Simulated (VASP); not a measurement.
Runs of VASP 6.6.1 on Cs3ScCl6. Symmetry: Fm-3m, No. 225, cubic system. The conventional cell has a = 11.127 Å, b = 11.127 Å, c = 11.127 Å, α = 90.00°, β = 90.00°, γ = 90.00°. Around Cs (site symmetry m-3m) lie 6 Cl at 2.92 Å. Cs (site symmetry -43m) is surrounded by 12 Cl at 3.94 Å. Sc (site symmetry m-3m) is surrounded by 6 Cl at 2.65 Å. Around Cl (site symmetry 4mm) lie 1 Sc at 2.65 Å and 1 Cs at 2.92 Å. 

| task | level | potentials or basis | cell | cutoff (eV) | smearing | gap on the mesh (eV) | pressure (GPa) | largest force (eV/Å) |
| --- | --- | --- | --- | --- | --- | --- | --- | --- |
| single point | PBEsol | VASP PAW PBE potentials, release 64 (Cs_sv, Sc_sv, Cl) | as given | 500 | gaussian 0.02 eV | 3.45 | -0.3 | (b) |
| single point | BLYP | VASP PAW PBE potentials, release 64 (Cs_sv, Sc_sv, Cl) | cell strained at random at fixed volume | 520 | gaussian 0.05 eV | 3.31 | 2.5 | 2.34 |
| single point | r2SCAN+D3(BJ) | VASP PAW PBE potentials, release 64 (Cs_sv, Sc_sv, Cl) | volume scaled by 1.15 | 520 | tetrahedron | 3.45 | -2.7 | (a) |
| electric field gradients | vdW-DF | VASP PAW PBE potentials, release 64 (Cs_sv, Sc_sv, Cl_h) | as given | 900 | fermi-dirac 0.05 eV | 3.48 | 2.0 | 2.10 |

Alike in all rows: no spin polarisation; k mesh 4 × 4 × 4.

Problem. Estimate the missing entries.

Solution. (a) 2.08; (b) 2.06.

Caveats: the PAW data sets were made with another functional, which shifts forces and pressure a little; spin-orbit coupling is left out, which moves the levels of the heavy elements.

A k mesh can miss the band edges, and the runs leave out spin-orbit coupling on Cs.

Timing: 4 timed runs behind this (inputs of 10 atoms) took 2.6 to 16 min of wall time each, on one MPI rank of AMD EPYC 9R45 (Zen 5). Of these: PBEsol single point, 2.6 min; BLYP single point, 11 min; r2SCAN+D3(BJ) single point, 16 min. Launch command of the longest: `mpirun -np 1 vasp_std > vasp.out`. The times give a sense of scale, and aren't a controlled comparison. The hosts were shared with other jobs, which can slow a run.
